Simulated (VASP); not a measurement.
# SrPb (Cmcm) in VASP: a series of runs, part 2 of 3

VASP 6.6.1. Earlier steps stand in the parts before.

## 3. Single point, PBEsol

This run uses another cell than the first one, of 19.98 Å³/atom.

Input file INCAR:

```
PREC = Accurate
ENCUT = 520
EDIFF = 1E-6
ISMEAR = 0
SIGMA = 0.1
LREAL = F
LASPH = T
NELM = 60
ALGO = Fast
ISIF = 2
LWAVE = F
LCHARG = F
GGA = PS
NBANDS = 32
```

Input file KPOINTS:

```
Automatic mesh
0
Gamma
  10 10 10
```

Input file POSCAR:

```
SrPb
1.0
    2.4728804922     -5.0308270940      0.0000000000
    2.4728804922      5.0308270940      0.0000000000
    0.0000000000      0.0000000000      3.2123318462
Sr Pb
2 2
Direct
    0.8910233769      0.1089766231      0.7500000000
    0.1089766231      0.8910233769      0.2500000000
    0.6185006097      0.3814993903      0.7500000000
    0.3814993903      0.6185006097      0.2500000000
```

Potentials or basis: VASP PAW PBE potentials, release 64 (Sr_sv, Pb_d).

Launch:

```bash
$ cat potpaw_PBE.64/Sr_sv/POTCAR potpaw_PBE.64/Pb_d/POTCAR > POTCAR
$ mpirun -np 1 vasp_std > vasp.out
```

OUTCAR:

```text
PREC = Accurate
   ENCUT = 520
   EDIFF = 1E-6
   ISMEAR = 0
   LREAL = F
   LASPH = T
   NELM = 60
   ISIF = 2
   GGA = PS

 ion  position               nearest neighbor table
   1  0.891  0.109  0.750-   2 2.72   2 2.72   3 2.74   4 2.95   4 2.95   4 2.95   4 2.95   3 3.37
                             3 3.37   2 4.09   2 4.09   2 4.09   2 4.09   3 4.22   3 4.22
   2  0.109  0.891  0.250-   1 2.72   1 2.72   4 2.74   3 2.95   3 2.95   3 2.95   3 2.95   4 3.37
                             4 3.37   1 4.09   1 4.09   1 4.09   1 4.09   4 4.22   4 4.22
   3  0.619  0.381  0.750-   1 2.74   4 2.88   4 2.88   2 2.95   2 2.95   2 2.95   2 2.95   1 3.37
                             1 3.37   4 3.96   4 3.96   4 3.96   4 3.96   1 4.22   1 4.22
   4  0.381  0.619  0.250-   2 2.74   3 2.88   3 2.88   1 2.95   1 2.95   1 2.95   1 2.95   2 3.37
                             2 3.37   3 3.96   3 3.96   3 3.96   3 3.96   2 4.22   2 4.22

  LATTYP: Found a base centered orthorhombic cell.
 ALAT       =     4.9457609844
 B/A-ratio  =     2.0343996040
 C/A-ratio  =     0.6495121492

  Lattice vectors:

 A1 = (   2.4728804922,  -5.0308270940,   0.0000000000)
 A2 = (   2.4728804922,   5.0308270940,   0.0000000000)
 A3 = (   0.0000000000,   0.0000000000,   3.2123318462)

Analysis of symmetry for initial positions (statically):
=====================================================================
 Subroutine PRICEL returns:
 Original cell was already a primitive cell.

 Routine SETGRP: Setting up the symmetry group for a
 base centered orthorhombic supercell.

 Subroutine GETGRP returns: Found  8 space group operations
 (whereof  4 operations were pure point group operations)
 out of a pool of  8 trial point group operations.

The static configuration has the point symmetry C_2h.
 The point group associated with its full space group is D_2h.

Analysis of symmetry for dynamics (positions and initial velocities):
=====================================================================
 Subroutine PRICEL returns:
 Original cell was already a primitive cell.

 Routine SETGRP: Setting up the symmetry group for a
 base centered orthorhombic supercell.

 Subroutine GETGRP returns: Found  8 space group operations
 (whereof  4 operations were pure point group operations)
 out of a pool of  8 trial point group operations.

The dynamic configuration has the point symmetry C_2h.
 The point group associated with its full space group is D_2h.

 Subroutine INISYM returns: Found  8 space group operations
 (whereof  4 operations are pure point group operations),
 and found     1 'primitive' translations

----------------------------------------------------------------------------------------

                                     Primitive cell

  volume of cell :      79.9269

  direct lattice vectors                    reciprocal lattice vectors
     2.472880492 -5.030827094  0.000000000     0.202193354 -0.099387236  0.000000000
     2.472880492  5.030827094  0.000000000     0.202193354  0.099387236  0.000000000
     0.000000000  0.000000000  3.212331846     0.000000000  0.000000000  0.311300341

  length of vectors
     5.605743410  5.605743410  3.212331846     0.225299745  0.225299745  0.311300341

  position of ions in fractional coordinates (direct lattice)
[... 40 lines left out ...]
  0.000000  0.000000  0.000000      1.000000
  0.100000  0.000000  0.000000      4.000000
  0.200000  0.000000  0.000000      4.000000
  0.300000  0.000000  0.000000      4.000000
  0.400000  0.000000  0.000000      4.000000
  0.500000  0.000000  0.000000      2.000000
[... 16 lines left out ...]
  0.300000  0.300000  0.000000      2.000000
  0.400000  0.300000  0.000000      4.000000
 [... further k-points ...]
   k-points           NKPTS =    186   k-points in BZ     NKDIM =    186   number of bands    NBANDS=     32
   number of dos      NEDOS =    301   number of ions     NIONS =      4
   total plane-waves  NPLWV =  42336
   dimension x,y,z NGX =    42 NGY =   42 NGZ =   24
   dimension x,y,z NGXF=    84 NGYF=   84 NGZF=   48
   ions per type =               2   2
   NGX,Y,Z   is equivalent  to a cutoff of  12.46, 12.46, 12.42 a.u.
   NGXF,Y,Z  is equivalent  to a cutoff of  24.91, 24.91, 24.84 a.u.
 SYSTEM =  unknown system
   PREC   = accura    normal or accurate (medium, high low for compatibility)
   ISTART =      0    job   : 0-new  1-cont  2-samecut
   ICHARG =      2    charge: 1-file 2-atom 10-const
   ISPIN  =      1    spin polarized calculation?
   LNONCOLLINEAR =      F non collinear calculations
   LSORBIT =      F    spin-orbit coupling
   LASPH  =      T    aspherical Exc in radial PAW
   ENCUT  =  520.0 eV  38.22 Ry    6.18 a.u.  10.42 10.42  5.97*2*pi/ulx,y,z
   NELM   =     60;   NELMIN=  2; NELMDL= -5     # of ELM steps
   EDIFF  = 0.1E-05   stopping-criterion for ELM
   LREAL  =      F    real-space projection
   EDIFFG = 0.1E-04   stopping-criterion for IOM
   NSW    =      0    number of steps for IOM
   IBRION =     -1    ionic relax: 0-MD 1-quasi-New 2-CG
   NFREE  =      0    steps in history (QN), initial steepest desc. (CG)
   ISIF   =      2    stress and relaxation
   ISYM   =      2    0-nonsym 1-usesym 2-fastsym
   POTIM  = 0.5000    time-step for ionic-motion
   TEBEG  =    0.0;   TEEND  =   0.0 temperature during run
   PSTRESS=    0.0 pullay stress
   NELECT =      48.0000    total number of electrons
   NUPDOWN=      -1.0000    fix difference up-down
   EMIN   =  10.00;   EMAX   =-10.00  energy-range for DOS
   EFERMI =   0.00;   METHOD = LEGACY
   ISMEAR =     0;   SIGMA  =   0.10  broadening in eV -4-tet -1-fermi 0-gaus
   EFERMI_NEDOS =   21; number of points for ismear=-14 and -15
   IALGO  =     68    algorithm
   IMIX   =      4    mixing-type and parameters
     AMIX     =   0.40;   BMIX     =  1.00
     AMIX_MAG =   1.60;   BMIX_MAG =  1.00
  volume/ion in A,a.u.               =      19.98       134.84
  Fermi-wavevector in a.u.,A,eV,Ry     =   1.381203  2.610096 25.956141  1.907723
  Thomas-Fermi vector in A             =   2.506009
   LORBIT       =      0    0 simple, 1 ext, 2 COOP (PROOUT), +10 PAW based schemes
   GGA     = PS    functional components
   LHFCALC =     F    Hartree Fock is set to
   AEXX    =    0.0000 exact exchange contribution
   IVDW    =     0    specifies the selected vdW correction
   LEPSILON=     F    determine dielectric tensor
   LRPA    =     F    only Hartree local field effects (RPA)
 non-spin polarized calculation
 RMM-DIIS sequential band-by-band and
 Gauss-broadening in eV      SIGMA  =   0.10
  energy-cutoff  :      520.00
  volume of cell :       79.93
 maximum number of plane-waves:      2184
 NGX is ok and might be reduce to    42
   NGX = 21   NGY = 21   NGZ = 11

 number of electron      48.0000003 magnetization

 Free energy of the ion-electron system (eV)
  ---------------------------------------------------
  ext. energy  EPLUGINS =         0.00000000
  ---------------------------------------------------
  free energy    TOTEN  =        -7.13460597 eV

  energy without entropy =       -7.12696141  energy(sigma->0) =       -7.13078369

 E-fermi :   9.5180     XC(G=0): -11.9189

 val. band max:        9.4782935790   @ k =  -0.3000   0.2000   0.0000
 cond. band min:       9.5186786507   @ k =  -0.4000   0.4000   0.4000
 fundamental gap:      0.0403850717
 Fermi energy:         9.5180291509

 k-point     1 :       0.0000    0.0000    0.0000
  band No.  band energies     occupation
      1     -26.3136      2.00000
      2     -25.5228      2.00000
      3      -9.8308      2.00000
      4      -8.8387      2.00000
      5      -8.3979      2.00000
      6      -8.1547      2.00000
[... 829 lines left out ...]
     31      15.6716      0.00000
     32      16.3658      0.00000

 [... further k-points ...]

------------------------ aborting loop because EDIFF is reached ----------------------------------------

  FORCE on cell =-STRESS in cart. coord.  units (eV):
  Direction    XX          YY          ZZ          XY          YZ          ZX
  --------------------------------------------------------------------------------------
  -------------------------------------------------------------------------------------
  Total       25.2403082     25.3633034     25.2685648      0.0000000      0.0000000      0.0000000
  in kB      505.9554950    508.4209996    506.5219136      0.0000000      0.0000000      0.0000000
  external PRESSURE =     506.9661361 kB  Pullay stress =       0.0000000 kB

 VOLUME and BASIS-vectors are now :
 -----------------------------------------------------------------------------
  energy-cutoff  :      520.00
  volume of cell :       79.93
      direct lattice vectors                 reciprocal lattice vectors
     2.472880492 -5.030827094  0.000000000     0.202193354 -0.099387236  0.000000000
     2.472880492  5.030827094  0.000000000     0.202193354  0.099387236  0.000000000
     0.000000000  0.000000000  3.212331846     0.000000000  0.000000000  0.311300341

 POSITION                                       TOTAL-FORCE (eV/Angst)
 -----------------------------------------------------------------------------------
      2.47288     -3.93434      2.40925         0.000000      0.092667     -0.000000
      2.47288      3.93434      0.80308         0.000000     -0.092667      0.000000
      2.47288     -1.19231      2.40925         0.000000      0.003546     -0.000000
      2.47288      1.19231      0.80308         0.000000     -0.003546      0.000000
 -----------------------------------------------------------------------------------
    total drift:                                0.000000      0.000000      0.000000

  FREE ENERGIE OF THE ION-ELECTRON SYSTEM (eV)
  ---------------------------------------------------
  free  energy   TOTEN  =        -7.1346059671 eV

  energy  without entropy=       -7.1269614061  energy(sigma->0) =       -7.13078369
```

Run time: 8.5 min. Hardware: 1 thread of AMD EPYC 9R45 (Zen 5), shared host; peak memory 0.47 GiB.

What came out:

```yaml
Free_energy: -7.1346 eV
Pressure: 50.7 GPa
Largest_force: 0.093 eV/Å
Band_gap_on_the_k_mesh: zero (bands 24 and 25 overlap by 1.84 eV)
```

Forces on the atoms (eV/Å):
```
Sr   0.000  0.093  0.000
Sr   0.000 -0.093  0.000
Pb   0.000  0.004  0.000
Pb   0.000 -0.004  0.000
```

Stress tensor (GPa, compression positive):
```
50.60  0.00  0.00
 0.00 50.84  0.00
 0.00  0.00 50.65
```

Caveat: the cell stands under pressure; the PAW data sets were made with another functional, which shifts forces and pressure a little; spin-orbit coupling is left out, which moves the levels of the heavy elements.

## 4. Single point, PBEsol

This run uses another cell than the first one, of 17.14 Å³/atom.

Input file INCAR:

```
PREC = Accurate
ENCUT = 520
EDIFF = 1E-6
ISMEAR = 0
SIGMA = 0.1
LREAL = False
LASPH = True
NELM = 60
ALGO = Fast
ISIF = 2
LWAVE = False
LCHARG = True
GGA = PS
LELF = True
LVHAR = True
NBANDS = 32
```

Input file KPOINTS:

```
regular mesh
0
Gamma
  10 10 14
```

Input file POSCAR:

```
SrPb
1.0
    2.3876681483     -4.8116483177      0.0000000000
    2.3876681483      4.8116483177      0.0000000000
    0.0000000000      0.0000000000      2.9830258617
Sr Pb
2 2
Direct
    0.8940125331      0.1059874669      0.7500000000
    0.1059874669      0.8940125331      0.2500000000
    0.6230814103      0.3769185897      0.7500000000
    0.3769185897      0.6230814103      0.2500000000
```

Potentials or basis: VASP PAW PBE potentials, release 64 (Sr_sv, Pb_d).

Launch:

```bash
$ cat potpaw_PBE.64/Sr_sv/POTCAR potpaw_PBE.64/Pb_d/POTCAR > POTCAR
$ mpirun -np 1 vasp_std > vasp.out
```

OUTCAR:

```text
PREC = Accurate
   ENCUT = 520
   EDIFF = 1E-6
   ISMEAR = 0
   LREAL = False
   LASPH = True
   NELM = 60
   ISIF = 2
   GGA = PS

 ion  position               nearest neighbor table
   1  0.894  0.106  0.750-   2 2.53   2 2.53   3 2.61   4 2.82   4 2.82   4 2.82   4 2.82   3 3.25
                             3 3.25   2 3.95   2 3.95   2 3.95   2 3.95   3 3.96   3 3.96   3 4.41
   2  0.106  0.894  0.250-   1 2.53   1 2.53   4 2.61   3 2.82   3 2.82   3 2.82   3 2.82   4 3.25
                             4 3.25   1 3.95   1 3.95   1 3.95   1 3.95   4 3.96   4 3.96   4 4.41
   3  0.623  0.377  0.750-   1 2.61   4 2.80   4 2.80   2 2.82   2 2.82   2 2.82   2 2.82   1 3.25
[... 1065 lines left out ...]
  -------------------------------------------------------------------------------------
  Total       39.0344308     39.3656196     39.2022308      0.0000000     -0.0000000      0.0000000
  in kB      912.4384443    920.1800567    916.3608073      0.0000000     -0.0000000      0.0000000
  external PRESSURE =     916.3264361 kB  Pullay stress =       0.0000000 kB

 VOLUME and BASIS-vectors are now :
 -----------------------------------------------------------------------------
  energy-cutoff  :      520.00
  volume of cell :       68.54
      direct lattice vectors                 reciprocal lattice vectors
     2.387668148 -4.811648318  0.000000000     0.209409335 -0.103914494  0.000000000
     2.387668148  4.811648318  0.000000000     0.209409335  0.103914494  0.000000000
     0.000000000  0.000000000  2.983025862     0.000000000  0.000000000  0.335230081

 POSITION                                       TOTAL-FORCE (eV/Angst)
 -----------------------------------------------------------------------------------
      2.38767     -3.79170      2.23727         0.000000      0.222734      0.000000
      2.38767      3.79170      0.74576         0.000000     -0.222734     -0.000000
      2.38767     -1.18445      2.23727         0.000000      0.010840     -0.000000
      2.38767      1.18445      0.74576         0.000000     -0.010840     -0.000000
 -----------------------------------------------------------------------------------
    total drift:                                0.000000      0.000000      0.000000

  FREE ENERGIE OF THE ION-ELECTRON SYSTEM (eV)
  ---------------------------------------------------
  free  energy   TOTEN  =        -2.2175247669 eV

  energy  without entropy=       -2.2119849812  energy(sigma->0) =       -2.21475487
```

OSZICAR:

```text
N       E                     dE             d eps       ncg     rms          rms(c)
DAV:   1     0.572832006503E+03    0.57283E+03   -0.23466E+04 15904   0.189E+03
DAV:   2     0.474698037627E+02   -0.52536E+03   -0.50296E+03 16648   0.498E+02
DAV:   3    -0.992020990350E+00   -0.48462E+02   -0.46653E+02 23712   0.165E+02
[... 21 lines left out ...]
RMM:  25    -0.221751975045E+01   -0.22437E-05   -0.22037E-05 18298   0.212E-02    0.990E-03
RMM:  26    -0.221752157064E+01   -0.18202E-05   -0.16939E-05 18353   0.175E-02    0.933E-03
RMM:  27    -0.221752293912E+01   -0.13685E-05   -0.12315E-05 17586   0.152E-02    0.100E-02
RMM:  28    -0.221752398262E+01   -0.10435E-05   -0.96625E-06 16851   0.132E-02    0.109E-02
RMM:  29    -0.221752476686E+01   -0.78424E-06   -0.71457E-06 15995   0.115E-02
   1 F= -.22175248E+01 E0= -.22147549E+01  d E =-.553979E-02
```

stdout:

```text
POSCAR found type information on POSCAR SrPb
 POSCAR found :  2 types and       4 ions
 scaLAPACK will be used
 -----------------------------------------------------------------------------
|                                                                             |
|                                                                             |
[... 87 lines left out ...]
WARNING in EDDRMM: call to ZHEGV failed, returncode =   8  4     31
WARNING in EDDRMM: call to ZHEGV failed, returncode =   8  4     29
WARNING in EDDRMM: call to ZHEGV failed, returncode =   6  3     30
WARNING in EDDRMM: call to ZHEGV failed, returncode =   6  3     24
WARNING in EDDRMM: call to ZHEGV failed, returncode =   6  3     24
WARNING in EDDRMM: call to ZHEGV failed, returncode =   6  3     23
WARNING in EDDRMM: call to ZHEGV failed, returncode =   6  3     30
WARNING in EDDRMM: call to ZHEGV failed, returncode =   6  3     30
```

Wall time 9.9 min (1 thread of AMD EPYC 9R45 (Zen 5), shared host); peak memory 0.52 GiB.

What came out:

| Property | Result |
| --- | --- |
| Free energy | -2.2175 eV |
| Pressure | 91.6 GPa |
| Largest force | 0.223 eV/Å |
| Band gap on the k mesh | zero (bands 24 and 25 overlap by 1.82 eV) |

Forces on the atoms (eV/Å):
```
Sr   0.000  0.223  0.000
Sr   0.000 -0.223  0.000
Pb   0.000  0.011  0.000
Pb   0.000 -0.011  0.000
```

Stress tensor (GPa, compression positive):
```
91.24  0.00  0.00
 0.00 92.02  0.00
 0.00  0.00 91.64
```

Caveat: the cell stands under pressure; the PAW data sets were made with another functional, which shifts forces and pressure a little; spin-orbit coupling is left out, which moves the levels of the heavy elements.

[end of part 2 of 3]

The gap in the log of VASP goes by the Fermi energy; the results here count the filled bands.